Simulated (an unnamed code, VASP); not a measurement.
# Cross-check of Nb2CuS4 between VASP and the unnamed code, part 3 of 3

One calculation is typed for both programs; each brings its own data sets. How far apart do they land? Of the first pair: The structure shown is the end of the VASP relaxation below. Valence electrons are named where the data sets of a main pair hold unlike numbers.

VASP 6.6.1 and the unnamed code.

So far: Starting point; VASP: relaxation, PBEsol; the unnamed code: single point, PBEsol; Differences; What the set-up changes; the unnamed code: band structure, PBEsol.

## 7. VASP: band structure, PBEsol

Level of this step: PBEsol, spin-polarised from a ferromagnetic start; plane waves and PAW (S, Nb_pv, Cu) (VASP).

The same cell, functional, mesh and smearing now go to VASP, with its own data sets.

File INCAR:

```
SYSTEM = Nb2CuS4
PREC = Normal
ENCUT = 300
EDIFF = 1E-06
NELM = 120
ISMEAR = 0
SIGMA = 0.05
LREAL = .FALSE.
ALGO = Fast
GGA = PS
NBANDS = 53
ISPIN = 2
MAGMOM = 0.6 0.6 0.6 0.6 0.6 0.6 0.6
LMAXMIX = 4
LORBIT = 11
LWAVE = .FALSE.
LCHARG = .TRUE.
IDIPOL = 3
LDIPOL = .TRUE.
DIPOL = 0.5 0.5 0.502
LVHAR = .TRUE.
LVACPOTAV = .TRUE.
LELF = .TRUE.
NEDOS = 1500
```

File POSCAR:

```
Nb2CuS4
1.0
    3.3928770500      0.0000000000      0.0000000000
   -1.6964385250      2.9383177170      0.0000000000
    0.0000000000      0.0000000000     24.6409346358
S Nb Cu
4 2 1
Direct
    0.0000000000      0.0000000000      0.6937291564
    0.0000000000      0.0000000000      0.5676976384
    0.3333333330      0.6666666670      0.4298314693
    0.3333333330      0.6666666670      0.3063468378
    0.3333333330      0.6666666670      0.6322961497
    0.0000000000      0.0000000000      0.3671722469
    0.3333333330      0.6666666670      0.5181789566
```

File KPOINTS:

```
Automatic mesh
0
Gamma
9 9 1
0 0 0
```

File KPOINTS_OPT:

```
Line mode
14
Line-mode
Reciprocal
  0.00000000   0.00000000   0.00000000 GAMMA
  0.50000000   0.00000000   0.00000000 M

  0.50000000   0.00000000   0.00000000 M
  0.33333333   0.33333333   0.00000000 K

  0.33333333   0.33333333   0.00000000 K
  0.00000000   0.00000000   0.00000000 GAMMA
```

The projector-augmented-wave data sets are S, Nb_pv and Cu (PBE family, release 64).

Started as:

```bash
mpirun -np 4 vasp_std
```

Numbers of over 12 decimals in the logs are rounded to 6 here.

The log of the run:

```text
[banner, memory and clock lines left out]
running    4 mpi-ranks, on    1 nodes
[...]
[... a notice as in an earlier step ...]

 LDA part: xc-table for (Slater+PW92), standard interpolation
|                                                                             |
|           W    W    AA    RRRRR   N    N  II  N    N   GGGG   !!!           |
|           W    W   A  A   R    R  NN   N  II  NN   N  G    G  !!!           |
|           W    W  A    A  R    R  N N  N  II  N N  N  G       !!!           |
|           W WW W  AAAAAA  RRRRR   N  N N  II  N  N N  G  GGG   !            |
|           WW  WW  A    A  R   R   N   NN  II  N   NN  G    G                |
|           W    W  A    A  R    R  N    N  II  N    N   GGGG   !!!           |
|                                                                             |
|     The number of bands has been changed from the values supplied in        |
|     The orbitals not found in the WAVECAR file will be initialized with     |
|     random numbers, which is usually adequate. For correlated               |
[...]
|     workfunction values.                                                    |
|                                                                             |

   1 F= -.50328267E+02 E0= -.50325702E+02  d E =-.512944E-02  mag=     0.1352
 Start KPOINTS_OPT (optional k-point list driver)
k-point batch [1-12\42]
       N       E                     dE             ncg
DAV:   1    -0.137912474457E+04   -0.79117E+04     2904
DAV:   2    -0.660298179758E+04   -0.52239E+04     2728
DAV:   3    -0.719538343642E+04   -0.59240E+03     3568
DAV:   4    -0.723641505368E+04   -0.41032E+02     3824
DAV:   5    -0.723837841589E+04   -0.19634E+01     4104
DAV:   6    -0.723841921165E+04   -0.40796E-01     4240
DAV:   7    -0.723842012268E+04   -0.91103E-03     4104
DAV:   8    -0.723842014617E+04   -0.23490E-04     4104
DAV:   9    -0.723842014670E+04   -0.53327E-06     3136
[...]
k-point batch [37-42\42]
       N       E                     dE             ncg
DAV:   1     0.661812328826E+04   -0.14277E+04     1432
DAV:   2     0.390648077791E+04   -0.27116E+04     1384
DAV:   3     0.359307234815E+04   -0.31341E+03     1808
DAV:   4     0.357096308498E+04   -0.22109E+02     1936
DAV:   5     0.357001859684E+04   -0.94449E+00     2096
DAV:   6     0.357000127423E+04   -0.17323E-01     2112
```

From OUTCAR (step 7):

```text
  Total       -2.8811925     -2.8811925     -0.7161222     -0.0000000      0.0000000     -0.0000000
  in kB      -18.7913859    -18.7913859     -4.6706106     -0.0000000      0.0000000     -0.0000000
  external PRESSURE =     -14.0844608 kB  Pullay stress =       0.0000000 kB

 POSITION                                       TOTAL-FORCE (eV/Angst)
 -----------------------------------------------------------------------------------
      0.00000      0.00000     17.09413        -0.000000      0.000000     -0.016926
      0.00000      0.00000     13.98860        -0.000000      0.000000     -0.021715
     -0.00000      1.95888     10.59145         0.000000      0.000000     -0.001093
     -0.00000      1.95888      7.54867        -0.000000     -0.000000      0.022524
     -0.00000      1.95888     15.58037        -0.000000      0.000000      0.026367
      0.00000      0.00000      9.04747        -0.000000      0.000000     -0.026641
     -0.00000      1.95888     12.76841        -0.000000     -0.000000      0.017485
 -----------------------------------------------------------------------------------
    total drift:                                0.000514      0.000560      0.008369

  FREE ENERGIE OF THE ION-ELECTRON SYSTEM (eV)
  ---------------------------------------------------
  free  energy   TOTEN  =       -50.3282669758 eV

  energy  without entropy=      -50.3231375324  energy(sigma->0) =      -50.32570225

 magnetization (x)
# of ion       s       p       d       tot
------------------------------------------
    1        0.000   0.000   0.000   0.000
    2       -0.000   0.000   0.000   0.000
    3       -0.000   0.001   0.000   0.001
    4        0.000   0.006   0.000   0.006
    5        0.000   0.000   0.008   0.008
    6        0.001   0.002   0.086   0.089
    7        0.000   0.000   0.002   0.002
--------------------------------------------------
tot          0.002   0.009   0.096   0.106

[... 1 part as in an earlier step ...]

[... 2 further parts left out ...]
[key lines of the parts left out:]
E-fermi :  -0.2324
```

With spin, VASP writes an ELF for each channel.

## 8. Differences

What differs besides the data sets and the points named for the pairs above, as far as they apply: the data sets hold 69 valence electrons in the unnamed code (on its default PAW (the set named soft_2) files) and 57 in VASP. Total energies have different zeros and are not compared.

Compared:

```tsv
quantity	unnamed code	VASP	difference
total moment (μB)	0.14	0.14	+0.01
moment on Nb6 (μB)	0.07	0.09	-0.02
work function, lower of the two faces (eV)	5.84	5.82	+0.02
work function, higher of the two faces (eV)	6.00	5.99	+0.02
```

The largest component of a force difference here is 171 meV/Å. VASP's log warns that it found no field-free region in the vacuum, so its work functions are uncertain. Without spin-orbit coupling the overall direction of the spins is arbitrary; the signs of the unnamed code's moments are turned here to match VASP's. Where the cell holds vacuum, a pressure given here is an average over it and none of the material.

## 9. Other set-ups

Further runs change the set-up of one program: the unnamed code's method, potentials or start, or VASP's data sets, cutoff or form of LDA. The table gives the unnamed code less VASP for each quantity, since a change that brings one quantity closer may part another.

```tsv
run	r.m.s. force difference (meV/Å)	total moment (μB)	work function, lower of the two faces (eV)	work function, higher of the two faces (eV)
as above	65	0.0095	0.018	0.019
cores kept as stored	63	0.0091	0.017	0.018
norm-conserving potentials (cutoff 1252 eV)	60	0.0059	0.015	0.017
```

Wall times of the further runs, in the table's order: the unnamed code 24 s and the unnamed code 1.9 min, on 4 threads of Arm Neoverse V2, shared host.

## 10. Outcome

- r.m.s. force difference (single point, PBEsol): 65 meV/Å
- r.m.s. force difference (band structure, PBEsol): 65 meV/Å

In words: The r.m.s. force difference is 65 meV/Å (band structure, PBEsol), beyond the 12 meV/Å picked in this series as the mark of a large difference. The data sets hold unlike numbers of valence electrons (69 in the unnamed code and 57 in VASP), so part of the differences may come from the potentials. Single point, PBEsol, norm-conserving potentials (cutoff 1252 eV): the difference in total moment goes from 0.0098 to 0.0063 μB. Band structure, PBEsol, norm-conserving potentials (cutoff 1252 eV): the difference in total moment goes from 0.0095 to 0.0059 μB. 1 further pair of this series is not shown here. How closely two codes agree says nothing of how well the functional describes the real material.

[Lines on the potential files, build, host, timing and source positions are cut from VASP's logs without a mark.]

[Logs are printed without paths, hosts, clocks, repeated set-up lines and the standing remarks that a program may print on its own settings, such as how far it seeks lower states.]

[Hosts, paths, dates, database ids (printed as entryN), source tags and the programs' standing remarks are cut or masked in the printed files.]

[VASP runs that did not converge can be left out without a line of their own.]
